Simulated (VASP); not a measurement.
# InPd: molecular dynamics, part 3 of 3

Wanted: temperature and structure of InPd along a short trajectory. The start is a computed cell from the Materials Project.

VASP 6.6.1; PBE; plane waves and PAW (In, Pd).

So far. Step 2 (Relax the host): The run ended after 3 ionic steps, 0.008 eV below its first step, once forces and stress met EDIFFG = -0.02.

## Step 3: Molecular dynamics (continued)

From OUTCAR (step 3):

```text
 Found      8 irreducible k-points:

   k-points           NKPTS =      8   k-points in BZ     NKDIM =      8   number of bands    NBANDS=    128

   dimension x,y,z NGX =    36 NGY =   36 NGZ =   36
   dimension x,y,z NGXF=    72 NGYF=   72 NGZF=   72

   ENCUT  =  220.0 eV  16.17 Ry    4.02 a.u.  11.28 11.28 11.28*2*pi/ulx,y,z

   NELECT =     208.0000    total number of electrons

 E-fermi :   8.2946

 k-point     1 :       0.0000    0.0000    0.0000
  band No.  band energies     occupation
    ...
     97       6.6741      2.00000
     98       6.6982      2.00000
     99       7.1735      2.00000
    100       7.1811      2.00000
    101       7.2071      2.00000
    102       8.4139      0.18070
    103       9.5709      0.00000
    104       9.5918      0.00000
    105       9.6044      0.00000
    106      10.3483      0.00000
    ...

 k-point     2 :       0.5000    0.0000    0.0000
  band No.  band energies     occupation
    ...
    104       8.2027      1.71034
    105       8.2064      1.69228
    106       8.2409      1.47649
    107       8.2734      1.20209
    108       8.2838      1.10335
    109       9.6787      0.00000
    110       9.7736      0.00000
    111       9.9382      0.00000
    112       9.9875      0.00000
    113      10.0602      0.00000
    ...

  Total      -25.7271580    -26.0701563    -26.2610702     -0.6302452     -1.2480259      0.4968630
  in kB      -71.7922088    -72.7493532    -73.2821026     -1.7587132     -3.4826442      1.3865073
  external PRESSURE =     -72.6078882 kB  Pullay stress =       0.0000000 kB

  energy-cutoff  :      220.00
  volume of cell :      574.15
      direct lattice vectors                 reciprocal lattice vectors
     0.000000000  6.596775358  6.596775358    -0.075794608  0.075794608  0.075794608
     6.596775358  0.000000000  6.596775358     0.075794608 -0.075794608  0.075794608
     6.596775358  6.596775358  0.000000000     0.075794608  0.075794608 -0.075794608

 POSITION                                       TOTAL-FORCE (eV/Angst)
 -----------------------------------------------------------------------------------
      6.59547      6.67222      0.14987        -0.244538     -0.415389     -0.600154
      6.55852      3.26178      9.73863         0.043145     -0.259062      0.690211
      3.38128      6.51322      9.88779        -0.422826      0.372804      0.086610
      3.31717      9.81958      6.52553         0.042390      0.371416      0.353132
      3.27164      3.34753      3.24495         0.367086      0.282544     -0.179514
      3.29189      3.41266      6.60138        -0.421960      0.163943     -0.197689
      9.92695      6.63947      9.87151        -0.069410     -0.243221      0.066409
      3.35531      6.57430      6.58853        -0.016876     -0.244365      0.016346
      6.57079      3.27474      3.37731         0.273887      0.061967     -0.304276
      6.46169      3.41397      6.56214         0.586214     -0.315478     -0.036215
      6.83095      6.62693      3.33504        -0.716932      0.088901     -0.163066
      6.61918      6.58675      6.59785        -0.008605     -0.010185      0.180118
      6.50226      6.57052     10.08523         0.351568      0.435912     -0.541212
      6.58266      9.75712      6.56821         0.232823      0.596107      0.163321
      9.76922      6.65747      6.57137         0.603762     -0.567857     -0.043506
      9.82648      9.84714      9.82010         0.200361      0.097652      0.414992
      1.77803      1.56773      1.57927         0.047992      0.329815      0.251688
      1.36148      4.97612      4.97434         0.521196     -0.401969      0.253903
      4.83074      1.80508      5.01769         0.111967     -0.246282     -0.238631
      4.98383      4.99392      1.68888        -0.097395     -0.105259     -0.126152
      4.98005      5.10853      4.78889         0.008666     -0.093930      0.086215
      4.98452      5.00624      8.33500        -0.151581     -0.093453     -0.218528
      5.01705      8.18332      5.00908        -0.052900      0.067846     -0.470346
      5.13938      8.21328      8.35165        -0.356683     -0.040678     -0.090478
      8.16871      4.88939      5.01162         0.461409     -0.117949     -0.126570
      8.22444      4.83659      8.21077         0.131908      0.244440     -0.093234
      8.45502      8.33699      4.80675        -0.562418      0.011886      0.105010
      8.28030      8.07613      8.31695        -0.446095      0.391347      0.148066
      8.26433      8.14526     11.65946        -0.128166      0.184407     -0.279726
      8.20330     11.50600      8.19830         0.046961     -0.139600      0.028055
     11.51307      8.31630      8.02960        -0.251091     -0.045916      0.609975
     11.46144     11.56190     11.59491        -0.092129     -0.347718      0.249900
 -----------------------------------------------------------------------------------
    total drift:                               -0.008270      0.012677     -0.005347

  FREE ENERGIE OF THE ION-ELECTRON SYSTEM (eV)
  ---------------------------------------------------
  free  energy   TOTEN  =      -138.9792964956 eV

  energy  without entropy=     -138.8077658354  energy(sigma->0) =     -138.89353117

[... 7 further parts left out ...]
```

Rows from the run:

```
time (fs)  T (K)  potential (meV/atom)  conserved (meV/atom)
      2.0    600                   0.0                  0.00
     22.0    521                   9.9                 -0.04
     42.0    351                  31.1                 -0.03
     62.0    229                  46.5                 -0.02
     82.0    227                  46.7                 -0.02
    102.0    253                  43.4                 -0.03
    122.0    221                  47.4                 -0.02
    142.0    182                  52.4                 -0.02
    160.0    200                  50.1                 -0.02
    180.0    249                  44.0                 -0.03
    200.0    276                  40.6                 -0.04
    220.0    292                  38.6                 -0.04
    240.0    324                  34.5                 -0.05
    260.0    364                  29.5                 -0.05
    280.0    381                  27.3                 -0.06
    300.0    363                  29.7                 -0.06
```

Mean square displacement at the end: In 0.019 Å², Pd 0.032 Å².

Positions (Å) and forces (eV/Å) at 300.0 fs:

```xyz
32
Lattice="0.000 6.597 6.597 6.597 0.000 6.597 6.597 6.597 0.000" Properties=species:S:1:pos:R:3:forces:R:3 pbc="T T T"
In    6.595    6.672    0.150   -0.245   -0.415   -0.600
In    6.559    3.262    9.739    0.043   -0.259    0.690
In    3.381    6.513    9.888   -0.423    0.373    0.087
In    3.317    9.820    6.526    0.042    0.371    0.353
In    3.272    3.348    3.245    0.367    0.283   -0.180
In    3.292    3.413    6.601   -0.422    0.164   -0.198
In    9.927    6.639    9.872   -0.069   -0.243    0.066
In    3.355    6.574    6.589   -0.017   -0.244    0.016
In    6.571    3.275    3.377    0.274    0.062   -0.304
In    6.462    3.414    6.562    0.586   -0.315   -0.036
In    6.831    6.627    3.335   -0.717    0.089   -0.163
In    6.619    6.587    6.598   -0.009   -0.010    0.180
In    6.502    6.571   10.085    0.352    0.436   -0.541
In    6.583    9.757    6.568    0.233    0.596    0.163
In    9.769    6.657    6.571    0.604   -0.568   -0.044
In    9.826    9.847    9.820    0.200    0.098    0.415
Pd    1.778    1.568    1.579    0.048    0.330    0.252
Pd    1.361    4.976    4.974    0.521   -0.402    0.254
Pd    4.831    1.805    5.018    0.112   -0.246   -0.239
Pd    4.984    4.994    1.689   -0.097   -0.105   -0.126
Pd    4.980    5.109    4.789    0.009   -0.094    0.086
Pd    4.985    5.006    8.335   -0.152   -0.093   -0.219
Pd    5.017    8.183    5.009   -0.053    0.068   -0.470
Pd    5.139    8.213    8.352   -0.357   -0.041   -0.090
Pd    8.169    4.889    5.012    0.461   -0.118   -0.127
Pd    8.224    4.837    8.211    0.132    0.244   -0.093
Pd    8.455    8.337    4.807   -0.562    0.012    0.105
Pd    8.280    8.076    8.317   -0.446    0.391    0.148
Pd    8.264    8.145   11.659   -0.128    0.184   -0.280
Pd    8.203   11.506    8.198    0.047   -0.140    0.028
Pd   11.513    8.316    8.030   -0.251   -0.046    0.610
Pd   11.461   11.562   11.595   -0.092   -0.348    0.250
```

This step gave:

* electronic cycles: 619
* electrons: 208
* mean temperature over the second half: 303.7 K
* mean potential energy over the second half: -4.336 eV/atom
* drift of conserved energy: -0.2772 meV/atom/ps

Second half of the stage. Table of pair distribution g(r) by r; read off at these points:

```
r (Å)  In-In  In-Pd  Pd-Pd
 0.04      0      0      0
 0.21      0      0      0
 0.39      0      0      0
 0.56      0      0      0
 0.64      0      0      0
 0.81      0      0      0
 0.99      0      0      0
 1.16      0      0      0
 1.33      0      0      0
 1.50      0      0      0
 1.67      0      0      0
 1.84      0      0      0
 1.93      0      0      0
 2.10      0      0      0
 2.27      0      0      0
 2.44      0      0      0
 2.61      0  0.665      0
 2.79      0   8.97      0
 2.96   0.15   5.40   1.29
 3.04  0.651   2.99   2.26
 3.21   4.27  0.334   3.11
 3.39   2.90  0.014   1.99
 3.56   1.43      0  0.849
 3.73  0.008      0  0.252
 3.90      0      0      0
 4.07      0      0   0.04
 4.16      0      0  0.082
 4.33  0.105      0  0.608
 4.50   2.07      0   2.44
 4.67   4.64      0   3.43
 4.84   1.75      0   2.31
 5.01  0.039  0.163  0.519
 5.19      0   1.85  0.037
 5.36      0   4.03  0.244
 5.44   0.24   4.98  0.559
 5.61   1.80   3.28   1.47
 5.70   2.09   2.14   1.44
 5.79   1.54  0.928   1.36
 5.96  0.423  0.229  0.448
```

Beyond half the shortest lattice vector, 4.7 Å, g(r) counts periodic images.

From every step, with the plain mean of all displacements taken off; figures from the saved frames alone differ a little. The mean square displacement by time:

```
time (fs)  In (Å²)  Pd (Å²)
       10    0.001   0.0017
       20   0.0036   0.0065
       30   0.0076   0.0139
       40   0.0121   0.0232
       50   0.0166   0.0334
       60   0.0206   0.0437
       70    0.024   0.0531
       80    0.027   0.0613
       90   0.0299   0.0681
      100    0.033   0.0735
      110   0.0364   0.0776
      120   0.0396   0.0807
      130   0.0422   0.0827
      140   0.0437   0.0838
      150   0.0437   0.0841
      160   0.0423   0.0836
      170   0.0398   0.0823
      180   0.0367   0.0803
      190   0.0335   0.0775
      200   0.0305    0.074
      210   0.0278   0.0696
      220   0.0256   0.0644
      230   0.0238   0.0587
      240   0.0224   0.0527
      250   0.0213   0.0469
      260   0.0204   0.0417
      270   0.0198   0.0375
      280   0.0194   0.0344
      290   0.0191   0.0326
```

## Step 4: Outcome

```json
{"stage 1 (nve, from 600 K)": "mean temperature over the second half 304 K"}
```

Over the second half of the last stage the temperature averages 304 K (no thermostat; its first frame stands at 600 K). The stage lasts 298 fs, and over its second half the mean square displacements average 0.028 Å² for In and 0.060 Å² for Pd. In the last stage all atoms vibrate about fixed places. The run is short and the cell small, so averages carry sampling noise and a crystal can overheat past its melting point. Pair distances beyond half the cell's width count periodic images.

Measured cost of the runs behind these results (VASP, PBE, InPd), all on 4 MPI ranks of Intel Xeon 6975P-C (Granite Rapids), shared host:

| run | atoms | k-mesh | cutoff | wall time |
| --- | --- | --- | --- | --- |
| cell relaxation | 2 | 10×10×10 | 350 eV | 5.2 s |
| dynamics of 150 steps | 32 | 2×2×2 | 220 eV | 22 min |

[Lines on the potential files, build, host, timing and source positions are cut from VASP's logs without a mark.]

[Logs are printed without paths, hosts, clocks, repeated set-up lines and the standing remarks that a program may print on its own settings, such as how far it seeks lower states.]

[Hosts, paths, dates, database ids (printed as entryN), source tags and the programs' standing remarks are cut or masked in the printed files.]

[Runs that stopped without an error message from VASP are left out.]
